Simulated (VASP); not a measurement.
Energy against volume of BaZrO3 (cubic perovskite). Method: PBE GGA with D4 dispersion, VASP's PBE PAW potentials (set 64) (plane waves; VASP).

```json
[
 {"V (Å³/atom)": "14.094", "E (eV/atom)": "-8.51015"},
 {"V (Å³/atom)": "14.543", "E (eV/atom)": "-8.53257"},
 {"V (Å³/atom)": "14.993", "E (eV/atom)": "-8.53972"},
 {"V (Å³/atom)": "15.443", "E (eV/atom)": "-8.53395"},
 {"V (Å³/atom)": "15.893", "E (eV/atom)": "-8.51713"}
]
```

Problem. Fit a third-order Birch-Murnaghan equation of state.

Solution. 
```
Property                                        Result
---------------------------------------  -------------
volume per atom                          15.01 Å³/atom
bulk modulus                                   153 GPa
pressure derivative of the bulk modulus           4.40
lattice constant a                             4.218 Å
```

Measured: bulk modulus 189 GPa (computed value off by -19.1 %), as given by M. Sepliarsky et al., Physical Review B (2023), arXiv:2212.03924; a 4.191 Å (computed value off by +0.6 %), as given by Evaestov et al., (2010), arXiv:1010.1170. The calculation is for a static lattice, while the measured bulk modulus, a hold thermal and zero-point effects, which usually expand and soften a crystal. They therefore don't explain why the computed lattice is larger and softer than the measured one.

The compound is BaZrO3 in the cubic perovskite structure. It was relaxed first.
